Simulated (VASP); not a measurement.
# HgSe (F-43m): band edges, masses and strain, part 2 of 3

Aim: the gap of HgSe, the masses at its band edges and their response to strain. The start is a cell from a database of measured crystal structures.

VASP 6.6.1, plane waves and PAW; the level of theory is named at each step.

Still holding for the runs below: The k-mesh is coarse for a metal.

So far. Step 3 (Bands on a dense mesh): At 1.8 GPa the cell is away from the equilibrium volume of this level: left free, it would expand.

## (4) Bands with spin-orbit coupling

This step: PBEsol, spin-orbit coupling; plane waves and PAW (Hg, Se) (VASP 6.6.1).

Spin-orbit coupling can split and shift the band edges, more so for heavy elements, so the bands are solved again with spinors.

INCAR

```
SYSTEM = HgSe
PREC = Accurate
ENCUT = 400
EDIFF = 1E-06
NELM = 100
ISMEAR = 0
SIGMA = 0.02
LREAL = .FALSE.
ALGO = Normal
GGA = PS
LNONCOLLINEAR = .TRUE.
MAGMOM = 0 0 0 0 0 0
NBANDS = 30
GGA_COMPAT = .FALSE.
LASPH = .TRUE.
LSORBIT = .TRUE.
LORBIT = 11
LWAVE = .FALSE.
LCHARG = .FALSE.
KPAR = 4
ISIF = 2
```

POSCAR

```
HgSe
1.0
    0.0000000000      3.0390000000      3.0390000000
    3.0390000000      0.0000000000      3.0390000000
    3.0390000000      3.0390000000      0.0000000000
Hg Se
1 1
Direct
    0.0000000000      0.0000000000      0.0000000000
    0.2500000000      0.2500000000      0.2500000000
```

KPOINTS

```
Automatic mesh
0
Gamma
8 8 8
0 0 0
```

KPOINTS_OPT

```
Line mode
16
Line-mode
Reciprocal
  0.00000000   0.00000000   0.00000000 GAMMA
  0.50000000   0.00000000   0.50000000 X

  0.50000000   0.00000000   0.50000000 X
  0.50000000   0.25000000   0.75000000 W

  0.50000000   0.25000000   0.75000000 W
  0.37500000   0.37500000   0.75000000 K

  0.37500000   0.37500000   0.75000000 K
  0.00000000   0.00000000   0.00000000 GAMMA

  0.00000000   0.00000000   0.00000000 GAMMA
  0.50000000   0.50000000   0.50000000 L

  0.50000000   0.50000000   0.50000000 L
  0.62500000   0.25000000   0.62500000 U

  0.62500000   0.25000000   0.62500000 U
  0.50000000   0.25000000   0.75000000 W

  0.50000000   0.25000000   0.75000000 W
  0.50000000   0.50000000   0.50000000 L

  0.50000000   0.50000000   0.50000000 L
  0.37500000   0.37500000   0.75000000 K

  0.62500000   0.25000000   0.62500000 U
  0.50000000   0.00000000   0.50000000 X
```

The projector-augmented-wave data sets are Hg and Se (PBE family, release 64).

Launch:

```bash
> mpirun -np 4 vasp_ncl
```

What it wrote:

```text
[... set-up lines as in an earlier step ...]
 entering main loop
       N       E                     dE             d eps       ncg     rms          rms(c)
DAV:   1     0.105487433600E+03    0.10549E+03   -0.71532E+03  2604   0.871E+02
DAV:   2    -0.282215601000E+00   -0.10577E+03   -0.10055E+03  2904   0.245E+02
DAV:   3    -0.538730648845E+01   -0.51051E+01   -0.50686E+01  3034   0.538E+01
DAV:   4    -0.541850527219E+01   -0.31199E-01   -0.31191E-01  2886   0.424E+00
DAV:   5    -0.541866840449E+01   -0.16313E-03   -0.16313E-03  3032   0.285E-01    0.968E+00
DAV:   6    -0.512031336579E+01    0.29836E+00   -0.46439E-01  3312   0.111E+01    0.721E+00
DAV:   7    -0.511122845569E+01    0.90849E-02   -0.18115E-01  2910   0.313E+00    0.299E+00
DAV:   8    -0.510830457253E+01    0.29239E-02   -0.24395E-02  2826   0.209E+00    0.861E-01
DAV:   9    -0.510807614754E+01    0.22842E-03   -0.11712E-03  3000   0.380E-01    0.141E-01
DAV:  10    -0.510798533567E+01    0.90812E-04   -0.78378E-04  2818   0.413E-01    0.462E-02
DAV:  11    -0.510797528760E+01    0.10048E-04   -0.10655E-04  2892   0.152E-01    0.247E-02
DAV:  12    -0.510798041440E+01   -0.51268E-05   -0.28676E-05  2844   0.605E-02    0.222E-02
DAV:  13    -0.510797917522E+01    0.12392E-05   -0.38374E-06  2904   0.271E-02    0.718E-03
DAV:  14    -0.510797909087E+01    0.84351E-07   -0.58923E-07  1968   0.544E-03
   1 F= -.51079791E+01 E0= -.51079571E+01  d E =-.440773E-04  mag=     0.0000    -0.0000    -0.0000
 Start KPOINTS_OPT (optional k-point list driver)
k-point batch [1-43\160]
       N       E                     dE             ncg
DAV:   1     0.129496972460E+04   -0.16354E+05     2588
DAV:   2    -0.325009170600E+04   -0.45451E+04     2928
DAV:   3    -0.345010756652E+04   -0.20002E+03     3128
DAV:   4    -0.345123589092E+04   -0.11283E+01     2952
DAV:   5    -0.345124193143E+04   -0.60405E-02     2994
DAV:   6    -0.345124199476E+04   -0.63330E-04     3038
DAV:   7    -0.345124199567E+04   -0.90937E-06     2364
[...]
k-point batch [130-160\160]
       N       E                     dE             ncg
DAV:   1     0.629538130277E+04   -0.14504E+05     1868
DAV:   2     0.303833061103E+04   -0.32571E+04     2132
DAV:   3     0.289322741813E+04   -0.14510E+03     2200
DAV:   4     0.289240212177E+04   -0.82530E+00     2130
DAV:   5     0.289239803808E+04   -0.40837E-02     2180
DAV:   6     0.289239800129E+04   -0.36787E-04     2166
DAV:   7     0.289239800087E+04   -0.41965E-06     1730
```

Wall time 2 min (4 MPI ranks of Intel Xeon Platinum 8488C (Sapphire Rapids), shared host); peak memory 1.3 GiB; 8 min of CPU time.

OUTCAR, selected parts (step 4):

```text
The static configuration has the point symmetry T_d .

 Found     43 irreducible k-points:

   k-points           NKPTS =     43   k-points in BZ     NKDIM =     43   number of bands    NBANDS=     30

   NELECT =      18.0000    total number of electrons

 E-fermi :   1.7090

 k-point     1 :       0.0000    0.0000    0.0000
  band No.  band energies     occupation
    ...
     12      -4.3990      1.00000
     13       0.5977      1.00000
     14       0.5977      1.00000
     15       1.4886      1.00000
     16       1.4886      1.00000
     17       1.7090      0.50000
     18       1.7090      0.50000
     19       1.7090      0.50000
     20       1.7090      0.50000
     21       6.1305      0.00000
    ...

 k-point     2 :       0.1250    0.0000    0.0000
  band No.  band energies     occupation
    ...
     14      -0.2621      1.00000
     15       1.3800      1.00000
     16       1.3800      1.00000
     17       1.5007      1.00000
     18       1.5975      1.00000
     19       2.2047      0.00000
     20       2.2047      0.00000
     21       6.2429      0.00000
     22       6.2429      0.00000
     23       7.1992      0.00000
    ...

  Total        0.4956901      0.4956901      0.4956901      0.0000000      0.0000000     -0.0000000
  in kB       14.1481193     14.1481193     14.1481193      0.0000000      0.0000000     -0.0000000
  external PRESSURE =      14.1481193 kB  Pullay stress =       0.0000000 kB

  FREE ENERGIE OF THE ION-ELECTRON SYSTEM (eV)
  ---------------------------------------------------
  free  energy   TOTEN  =        -5.1079790909 eV

  energy  without entropy=       -5.1079350136  energy(sigma->0) =       -5.10795705

 Spin-Orbit-Coupling matrix elements
 Ion:    1  E_soc:     -0.5823838
 Ion:    2  E_soc:     -0.0464305

 total charge
# of ion       s       p       d       tot
------------------------------------------
    1        0.714   0.430   9.381  10.525
    2        1.464   2.292   0.038   3.794
--------------------------------------------------
tot          2.179   2.721   9.418  14.318

 magnetization (x)
# of ion       s       p       d       tot
------------------------------------------
    1       -0.000   0.000  -0.000   0.000
    2        0.000   0.000   0.000   0.000
--------------------------------------------------
tot          0.000   0.000  -0.000   0.000

 magnetization (y)
# of ion       s       p       d       tot
------------------------------------------
    1       -0.000   0.000   0.000   0.000
    2       -0.000  -0.000   0.000  -0.000
--------------------------------------------------
tot         -0.000  -0.000   0.000  -0.000

 magnetization (z)
# of ion       s       p       d       tot
------------------------------------------
    1       -0.000  -0.000  -0.000  -0.000
    2       -0.000   0.000  -0.000   0.000
--------------------------------------------------
tot         -0.000   0.000  -0.000  -0.000

[... 7 parts as in an earlier step ...]

[... 6 further parts left out ...]
```

LASPH is on here and off in the session's scalar semilocal runs, so a comparison with those holds both changes.

Numbers from this step:

```
SCF cycles           : 14
bands                : 30
irreducible k-points : 43
free energy (TOTEN)  : -5.108 eV
Fermi energy         : 1.709 eV
pressure             : 1.415 GPa
```

The spin moment in the PAW sphere vanishes on all atoms.

On-site spin-orbit energy by atom:

```csv
atom,on-site spin-orbit energy (eV)
Hg1,-0.582
Se2,-0.046
```

Electronic bands along the path, in eV, zero at the Fermi level; # counts the bands kept:

```csv
point,#13,#14,#15,#16,#17,#18,#19,#20
Γ,-0.22,-0.22,0.00,0.00,0.00,0.00,4.42,4.42
0.53 of the way,-1.52,-1.52,-1.46,-1.46,2.28,2.28,3.25,3.25
X,-2.44,-2.44,-2.44,-2.44,2.64,2.64,2.77,2.77
0.47 of the way,-2.75,-2.58,-2.51,-2.43,2.95,3.05,3.33,3.49
W,-3.03,-2.77,-2.60,-2.46,3.42,3.62,4.90,4.98
0.53 of the way,-3.08,-2.88,-2.31,-2.16,3.08,3.19,4.40,4.47
K,-3.12,-2.94,-2.04,-1.96,2.74,2.81,4.30,4.31
0.47 of the way,-2.02,-1.92,-0.78,-0.65,1.91,1.93,4.84,5.26
Γ,-0.22,-0.22,0.00,0.00,0.00,0.00,4.42,4.42
0.47 of the way,-0.64,-0.64,-0.53,-0.40,0.88,0.88,4.91,4.91
L,-1.17,-1.17,-0.99,-0.99,0.93,0.93,5.76,5.76
0.47 of the way,-2.30,-2.15,-1.43,-1.35,2.11,2.12,5.08,5.23
U,-3.12,-2.94,-2.04,-1.96,2.74,2.81,4.30,4.31
0.47 of the way,-3.08,-2.88,-2.31,-2.16,3.08,3.19,4.40,4.47
W,-3.03,-2.77,-2.60,-2.46,3.42,3.62,4.90,4.98
0.53 of the way,-2.47,-2.32,-1.63,-1.47,2.38,2.41,5.03,5.18
L,-1.17,-1.17,-0.99,-0.99,0.93,0.93,5.76,5.76
0.47 of the way,-2.30,-2.15,-1.43,-1.35,2.11,2.12,5.08,5.23
K,-3.12,-2.94,-2.04,-1.96,2.74,2.81,4.30,4.31
jump to U,-3.12,-2.94,-2.04,-1.96,2.74,2.81,4.30,4.31
0.53 of the way,-2.74,-2.58,-2.36,-2.32,2.68,2.73,3.16,3.25
X,-2.44,-2.44,-2.44,-2.44,2.64,2.64,2.77,2.77
```

Of the projections kept (Hg, Se), the largest for each band there; the rest of the weight can lie on other orbitals:

```csv
point,#13,#14,#15,#16,#17,#18,#19,#20
Γ,Se 0.65,Se 0.65,Se 0.73,Se 0.73,Se 0.73,Se 0.73,Hg 0.78,Hg 0.78
X,Se 0.66,Se 0.66,Se 0.73,Se 0.73,Hg 0.58,Hg 0.58,Hg 0.70,Hg 0.70
W,Se 0.67,Se 0.74,Se 0.61,Se 0.52,Se 0.56,Se 0.57,Se 0.61,Se 0.61
K,Se 0.60,Se 0.59,Se 0.69,Se 0.67,Hg 0.56,Hg 0.58,Se 0.57,Se 0.55
Γ,Se 0.65,Se 0.65,Se 0.73,Se 0.73,Se 0.73,Se 0.73,Hg 0.78,Hg 0.78
L,Se 0.64,Se 0.64,Se 0.73,Se 0.73,Hg 0.64,Hg 0.64,Hg 0.66,Hg 0.66
```

## (5) Orbitals for bands with HSE06

This step: PBE; plane waves and PAW (Hg, Se) (VASP 6.6.1).

The hybrid starts from PBE orbitals, which saves many expensive cycles.

INCAR

```
SYSTEM = HgSe
PREC = Accurate
ENCUT = 400
EDIFF = 1E-05
NELM = 100
ISMEAR = 0
SIGMA = 0.02
LREAL = .FALSE.
ALGO = Normal
GGA = PE
NBANDS = 15
LORBIT = 11
LWAVE = .TRUE.
LCHARG = .FALSE.
KPAR = 4
```

POSCAR is that of step 4.

KPOINTS

```
Automatic mesh
0
Gamma
4 4 4
0 0 0
```

Launch:

```bash
> mpirun -np 4 vasp_std
```

What it wrote:

```text
[banner, memory and clock lines left out]
running    4 mpi-ranks, on    1 nodes
 distrk:  each k-point on    1 cores,    4 groups
 distr:  one band on    1 cores,    1 groups

 POSCAR found type information on POSCAR HgSe
 POSCAR found :  2 types and       2 ions
 LDA part: xc-table for (Slater+PW92), standard interpolation
 POSCAR, INCAR and KPOINTS ok, starting setup
 FFT: planning ... GRIDC
 FFT: planning ... GRID_SOFT
 FFT: planning ... GRID
 WAVECAR not read
 entering main loop
       N       E                     dE             d eps       ncg     rms          rms(c)
DAV:   1     0.101535798756E+03    0.10154E+03   -0.76331E+03   240   0.874E+02
DAV:   2    -0.611175624269E+00   -0.10215E+03   -0.96176E+02   268   0.236E+02
DAV:   3    -0.424934288155E+01   -0.36382E+01   -0.36269E+01   324   0.463E+01
DAV:   4    -0.426238865399E+01   -0.13046E-01   -0.13045E-01   261   0.288E+00
DAV:   5    -0.426245445861E+01   -0.65805E-04   -0.65804E-04   338   0.189E-01    0.813E+00
DAV:   6    -0.395215808440E+01    0.31030E+00   -0.53629E-01   323   0.106E+01    0.632E+00
DAV:   7    -0.393975878036E+01    0.12399E-01   -0.13954E-01   247   0.275E+00    0.274E+00
DAV:   8    -0.393905963187E+01    0.69915E-03   -0.17576E-02   282   0.169E+00    0.223E-01
DAV:   9    -0.393889387967E+01    0.16575E-03   -0.19497E-03   268   0.646E-01    0.881E-02
DAV:  10    -0.393890270887E+01   -0.88292E-05   -0.17590E-04   282   0.174E-01    0.321E-02
DAV:  11    -0.393892209386E+01   -0.19385E-04   -0.64619E-05   247   0.842E-02    0.217E-02
DAV:  12    -0.393891978703E+01    0.23068E-05   -0.11901E-05   176   0.506E-02
   1 F= -.39389198E+01 E0= -.39386788E+01  d E =-.482070E-03
 writing wavefunctions
```

Elapsed: 4.2 s, on 4 MPI ranks; peak memory 0.57 GiB.

From OUTCAR (step 5):

```text
   k-points           NKPTS =      8   k-points in BZ     NKDIM =      8   number of bands    NBANDS=     15

   NELECT =      18.0000    total number of electrons

 E-fermi :   1.8019

 k-point     1 :       0.0000    0.0000    0.0000
  band No.  band energies     occupation
    ...
      6      -4.6699      2.00000
      7       0.8462      2.00000
      8       1.7958      1.33333
      9       1.7958      1.33333
     10       1.7958      1.33333
     11       7.2642      0.00000
     12       7.2642      0.00000
     13       7.2642      0.00000
     14      10.3060      0.00000
     15      13.0995      0.00000

  Total        1.8867968      1.8867968      1.8867968      0.0000000      0.0000000     -0.0000000
  in kB       53.8534613     53.8534613     53.8534613      0.0000000      0.0000000     -0.0000000
  external PRESSURE =      53.8534613 kB  Pullay stress =       0.0000000 kB

 POSITION                                       TOTAL-FORCE (eV/Angst)
 -----------------------------------------------------------------------------------
      0.00000      0.00000      0.00000        -0.000000     -0.000000     -0.000000
      1.51950      1.51950      1.51950         0.000000      0.000000      0.000000
 -----------------------------------------------------------------------------------
    total drift:                               -0.000000     -0.000000     -0.000000

  FREE ENERGIE OF THE ION-ELECTRON SYSTEM (eV)
  ---------------------------------------------------
  free  energy   TOTEN  =        -3.9389197870 eV

  energy  without entropy=       -3.9384377173  energy(sigma->0) =       -3.93867875

[... 6 parts as in an earlier step ...]

[... 10 further parts left out ...]
```

This step gave:

| Item | Value |
| --- | --- |
| SCF cycles | 12 |
| bands | 15 |
| irreducible k-points | 8 |
| free energy (TOTEN) | -3.939 eV |
| energy at zero smearing | -3.939 eV |
| Fermi energy | 1.802 eV |
| pressure | 5.385 GPa |

The run ends at a pressure of 5.39 GPa.

(Part 2 of 3 ends here.)

[Lines on the potential files, build, host, timing and source positions are cut from VASP's logs without a mark.]

[Logs are printed without paths, hosts, clocks, repeated set-up lines and the standing remarks that a program may print on its own settings, such as how far it seeks lower states.]

[Hosts, paths, dates, database ids (printed as entryN), source tags and the programs' standing remarks are cut or masked in the printed files.]

[In band tables of VASP the shares of atoms and orbitals are scaled to a sum of 1 inside the atoms' spheres.]

[Gaps and slopes under strain along one axis are those of the sampled path and mesh points; where strain splits equal valleys, another of them can be the edge.]
